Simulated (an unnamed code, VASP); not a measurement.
# Cross-check of AlAs between VASP and the unnamed code

Wanted: the spread between two codes on one cell, functional and k mesh. The cell is taken from a series of runs on this material, whose earlier steps may have relaxed, scaled, displaced or heated it; both programs get it as it stands.

Method: plane waves, with VASP 6.6.1 beside it; LDA, in the unnamed code.

**1. Starting point**

It takes space group I-4m2 (No. 119, tetragonal). Conventional cell: a = 3.821 Å, b = 3.821 Å, c = 5.847 Å, α = 90.00°, β = 90.00°, γ = 90.00°. Nearest to Al lie 4 As at 2.41 Å. Nearest to As lie 4 Al at 2.41 Å. Farther neighbours are not listed.

**2. The unnamed code: zone-centre phonons, LDA**

The unnamed code runs on its PAW soft_1 files.

Second derivatives magnify differences that forces hide, and they need a tight electronic threshold.

File input.yaml:

```yaml
crystal:
  lattice:
    - [0.0, 2.7018592452, 2.923492425]
    - [2.7018592452, 0.0, 2.923492425]
    - [2.7018592452, 2.7018592452, 0.0]
  atoms:
    - { symbol: Al, position: [0.0, 0.0, 0.0] }
    - { symbol: As, position: [0.75, 0.75, 0.75] }
kpoints:
  mp_grid: { grid: [12, 12, 12] }
hamiltonian:
  xc: lda
  pseudopotentials: { kind: paw, paw: { folder: soft_1 }, xc_functional: pbe }
scf:
  occupations: { method: fixed }
output:
  eigenvalues: true
phonons:
  method: dfpt
  dielectric: true
  rigid_motions: translations
```

On the command line:

```sh
dft run input.yaml --threads 4 --pin off --max-ram 10240MiB --backend cpu --events-out ev --progress --plain --runs-dir out
```

Numbers of over 12 decimals in the logs are rounded to 6 here.

The program printed:

```text
Engine: dft, x86_64-unknown-linux-gnu
Pseudopotentials: kind: paw
Pseudopotential: Al, paw, valence charge 3, recommended cutoff 420 eV (normal), soft_1/Al.paw
Pseudopotential: As, paw, valence charge 15, recommended cutoff 420 eV (normal), soft_1/As.paw
Functional definition: SPW92
  exchange = slater_x
  correlation = pw_c
Crystal: 2 atoms, lattice volume = 42.683 Å³
Basis set: ecut = 420 eV, 821 PW (Γ), exchange–correlation on 54×54×54 points (8 copies of the dense FFT grid, shifted against one another)
Bands: 13, of which v1, the nominal top of the filled ones, is band 9 counted from 1 (8 counted from 0)
Symmetry: 8 space group operations
k-points: 868 of 1728 (irreducible under 1 space group operation, time reversal used)
Non-local potential: Al, projectors of the file, l = 0: 2, l = 1: 2, l = 2: 1
Non-local potential: As, projectors of the file, l = 0: 2, l = 1: 2, l = 2: 3, l = 3: 1
PAW form: soft (Blöchl's): semilocal exchange-correlation on the pseudo side does not see the compensation charge
PAW frozen core: Al, regenerated for the run's functional, and the local potential with it (the file was generated under x = pbe(κ = 0.804, μ = 0.219515), c = pbe(β = 0.066725))
PAW frozen core: As, regenerated for the run's functional, and the local potential with it (the file was generated under x = pbe(κ = 0.804, μ = 0.219515), c = pbe(β = 0.066725))
PAW one-centre angular grid: Al, 110 points (default); XC on 64 Gauss nodes
PAW one-centre angular grid: As, 590 points (default); XC on 64 Gauss nodes
Initial density: superposition of atomic densities (chi_scale 0.1, normalization cell, long waves kept (reshape's long-wave potential 0.00 eV rms))
Initial wavefunctions: pseudopotential atomic-orbital guess
Functional: x = slater, c = lda
SCF iter   1: F=—  HF=-5287.727861 eV  |F-HF|=—  |Δ(HF+E_count)|=         —  Δρ=3.99e-2  dr2=8.05e-1  ethr=3.10e-3  ⟨swp⟩=4.5  Hψ=58148  notcnv=0  defer=1548
preconditioner: auto → none  [insulator: Δε(μ)=1.565 eV  Ē_g=10.436 eV  n_scr=14 (ndim 8)  ℏωp=16.1 eV  f_vac=0.000  ε∞_Penn≈3.4]
SCF iter   2: F=—  HF=-5287.472852 eV  |F-HF|=—  |Δ(HF+E_count)|=   2.55e-1  Δρ=1.65e-2  dr2=8.58e-2  ethr=3.10e-3  ⟨swp⟩=2.1  Hψ=21081  notcnv=0  defer=1566
SCF iter   3: F=—  HF=-5287.445046 eV  |F-HF|=—  |Δ(HF+E_count)|=   2.78e-2  Δρ=4.24e-3  dr2=7.78e-3  ethr=4.76e-4  ⟨swp⟩=2.4  Hψ=20572  notcnv=0  defer=1638
SCF iter   4: F=—  HF=-5287.441502 eV  |F-HF|=—  |Δ(HF+E_count)|=   3.54e-3  Δρ=9.74e-4  dr2=2.25e-4  ethr=4.32e-5  ⟨swp⟩=2.0  Hψ=20750  notcnv=0  defer=1735
SCF iter   5: F=—  HF=-5287.441449 eV  |F-HF|=—  |Δ(HF+E_count)|=   5.28e-5  Δρ=1.67e-4  dr2=4.49e-6  ethr=1.25e-6  ⟨swp⟩=3.0  Hψ=16915  notcnv=0  defer=1735
SCF iter   6: F=—  HF=-5287.441449 eV  |F-HF|=—  |Δ(HF+E_count)|=   3.96e-7  Δρ=2.16e-5  dr2=7.13e-8  ethr=2.49e-8  ⟨swp⟩=2.0  Hψ=14873  notcnv=0  defer=2
SCF iter   7: F=—  HF=-5287.441449 eV  |F-HF|=—  |Δ(HF+E_count)|=   1.35e-8  Δρ=7.20e-7  dr2=1.24e-10  ethr=3.96e-10  ⟨swp⟩=2.0  Hψ=15701  notcnv=0
SCF iter   8: F=-5287.441449 eV  HF=-5287.441449 eV  |F-HF|=3.64e-12  |Δ(HF+E_count)|=  4.18e-11  Δρ=1.22e-7  dr2=4.57e-12  ethr=1.00e-12  ⟨swp⟩=7.4  Hψ=65880  notcnv=0
SCF 1 converged in 8 iterations: F = -5287.441449 eV  dr2 = 4.57e-12
  greatest PAW one-centre occupation: 0.999 electrons in one spin orbital (limit 2), on the As atom at site 1 (counted from 0), in its partial waves of l = 2
NSCF: frozen V_eff on 3 k-points
DFPT response loops at Γ: preconditioner auto → none (the input reference at scf.mixing.eps_inf says where Resta's filter doesn't serve); β = 0.50; Broyden in place of MSR1
── the response to a field inside a basis, on 12×12×12 k-points: an SCF that follows is theirs, and a resumed run solves both again ──
Bands: 10, of which v1, the nominal top of the filled ones, is band 9 counted from 1 (8 counted from 0)
k-points: 468 of 1728 (irreducible under 2 space group operations, time reversal used)
Initial density: handed on by an earlier stage of this run
Initial wavefunctions: pseudopotential atomic-orbital guess (no wavefunctions were taken with the density)
Eigensolver: Dense (468 Hₖ)
SCF iter   1: F=—  HF=-5287.440624 eV  |F-HF|=—  |Δ(HF+E_count)|=         —  Δρ=7.62e-5  dr2=8.53e-7  ethr=1.00e-1
preconditioner: auto → none  [insulator: Δε(μ)=1.065 eV  Ē_g=7.853 eV  n_scr=14 (ndim 8)  ℏωp=16.1 eV  f_vac=0.000  ε∞_Penn≈5.2]
SCF iter   2: F=—  HF=-5287.440623 eV  |F-HF|=—  |Δ(HF+E_count)|=   1.52e-7  Δρ=4.23e-5  dr2=3.01e-7  ethr=4.74e-9
SCF iter   3: F=-5287.440623 eV  HF=-5287.440623 eV  |F-HF|=3.15e-8  |Δ(HF+E_count)|=   7.61e-8  Δρ=9.14e-6  dr2=2.47e-8  ethr=1.67e-9
SCF 1 converged in 3 iterations: F = -5287.440623 eV  dr2 = 2.47e-8
DFPT response loops at Γ: mixed as the last ones told, above
WARN: field response: ε∞ stands inside a basis, on 12×12×12 points; the force constants stand on the 12×12×12 k-mesh, whose period is 13.60 times the interband length at k = (0.0000, 0.0000, 0.0000), direct gap 2.123 eV, under 14: take them and everything formed from them as unconverged, and compare with a denser kpoints.mp_grid
SCF converged after 8 iterations
Free energy (F): -5287.441449 eV
Harris-Foulkes:  -5287.441449 eV  (|F-HF|=3.64e-12)
Internal energy: -5287.441449 eV  (E = F + TS)
E sigma→0 (E₀):  -5287.441449 eV
Fermi energy:    6.687921 eV
--- Per-component energies (eV) ---
  E_band       = -266.345594
  E_kinetic    = 123.063372
  E_local      = -2338.565883  (includes V_loc(G=0)·N_el)
  E_nonlocal   = -378.699590
  E_hartree    = 1277.397080
  E_xc         = -108.596410
  E_vxc        = -104.742696  (∫ρ·V_xc dr)
  E_paw        = -2377.651498  (= ΣΔE_a)
  E_vpaw       = -122.194863  (= ΣTr[D̂ρ^β])
  E_aug_tail   = -0.000010  (compensation charges beyond the density's cutoff)
  E_ewald      = -1486.519455
  E_core_change = 2.130946  (= ΣΔE_core)
  E_smearing   = -0.000000  (= −TS)
  E_closure    = 0.000000  (closes the sum)
  Σ components = -5287.441449   (vs F -5287.441449, Δ=0.00e0)
--- Band table (eV; the first three rows and the last of 868) ---
  k-point 0: bands = [... 5 lower, -5.7191, 6.2374, 6.6879, 6.6879, 8.8109, 10.8995, 10.8995, 11.0052]
  k-point 1: bands = [... 5 lower, -5.6454, 5.6892, 6.3375, 6.6258, 9.3276, 10.9179, 11.0466, 11.2352]
  k-point 2: bands = [... 5 lower, -5.4304, 4.3613, 6.0545, 6.4751, 9.4904, 11.2685, 11.3964, 11.9799]
  k-point 867: bands = [... 5 lower, -4.1665, 0.6830, 5.3191, 6.0343, 8.6167, 11.0958, 11.5887, 14.3088]
--- Phonons (Γ-DFPT): 4 representative perturbations + reference, on 868 of 1728 k-points (Σ response iterations 13) ---
  k mesh reduced under 1 symmetry operation, with k and −k counted as one. Each operation leaves every solved perturbation unchanged. A smaller set is not considered because the run solves the response to a homogeneous field
  ASR residual: 7.802e-5 → 0.000e0 eV/Å²; symmetrization residual: 1.458e-6 eV/Å²
  ASR residual per site (eV/Å²): 3.20e-5 7.80e-5
  Γ frequencies (cm⁻¹): 0.00 0.00 0.00 369.45 369.45 381.91
  ε∞ (high-frequency dielectric tensor):
        9.222822     0.000000     0.000000
        0.000000     9.222822     0.000000
        0.000000     0.000000     9.708526
  ε⁰ (static dielectric tensor: ions relaxed, cell fixed):
       10.967399     0.000000     0.000000
        0.000000    10.967399     0.000000
        0.000000     0.000000    11.945046
  ε⁰ − ε∞ (ionic part):
        1.744577     0.000000     0.000000
        0.000000     1.744577    -0.000000
        0.000000    -0.000000     2.236519
  softest optical mode at Γ: 369.45 cm⁻¹; the repairs (sum rule, projections) moved no ω² at Γ by more than (0.64 cm⁻¹)²
  Born effective charges Z* (e; rows j = field, columns β = displacement):
    site 0:
         2.02426    0.00000    0.00000
         0.00000    2.02426   -0.00000
         0.00000    0.00000    2.36925
    site 1:
        -2.02426   -0.00000   -0.00000
         0.00000   -2.02426    0.00000
         0.00000    0.00000   -2.36925
  Z* charge neutrality: 8.212e-4 e pre-enforcement
  solved inside a basis spanned on kpoints, on 12×12×12 k-points, its susceptibility summed on 16×16×16: ε∞ is read to err by 2.7e-2, Z* by 1.7e-2 e (field_mesh: kpoints solves on kpoints); Z* is corrected for what the basis lacks
  optical modes at Γ without the LO–TO term, one row a degenerate level:
      ω (cm⁻¹)  modes    IR ((D/Å)²/amu)
        369.45      2             9.5310
        381.91      1             6.5283
  optical modes at Γ + LO–TO along q̂ = [1.0000, 0.0000, 0.0000]:
      ω (cm⁻¹)  modes    IR ((D/Å)²/amu)
        369.45      1             4.7655
        381.91      1             6.5283
        402.88      1             4.7655
  optical modes at Γ + LO–TO along q̂ = [0.0000, 1.0000, 0.0000]:
      ω (cm⁻¹)  modes    IR ((D/Å)²/amu)
        369.45      1             4.7655
        381.91      1             6.5283
        402.88      1             4.7655
  optical modes at Γ + LO–TO along q̂ = [0.0000, 0.0000, 1.0000]:
      ω (cm⁻¹)  modes    IR ((D/Å)²/amu)
        369.45      2             9.5310
        423.63      1             6.5283
```

Elapsed: 3.7 min, on 4 threads of Intel Xeon at 2.50GHz (Skylake/Cascade Lake), shared host; peak memory 1.9 GiB.

The column dr2 measures how far the density is from self-consistency, as an energy; F and HF (Harris–Foulkes) agree once it is small.

(Part 1 of 2 ends here.)

[Lines on the potential files, build, host, timing and source positions are cut from VASP's logs without a mark.]

[Logs are printed without paths, hosts, clocks, repeated set-up lines and the standing remarks that a program may print on its own settings, such as how far it seeks lower states.]

[Hosts, paths, dates, database ids (printed as entryN), source tags and the programs' standing remarks are cut or masked in the printed files.]

[VASP runs that did not converge can be left out without a line of their own.]
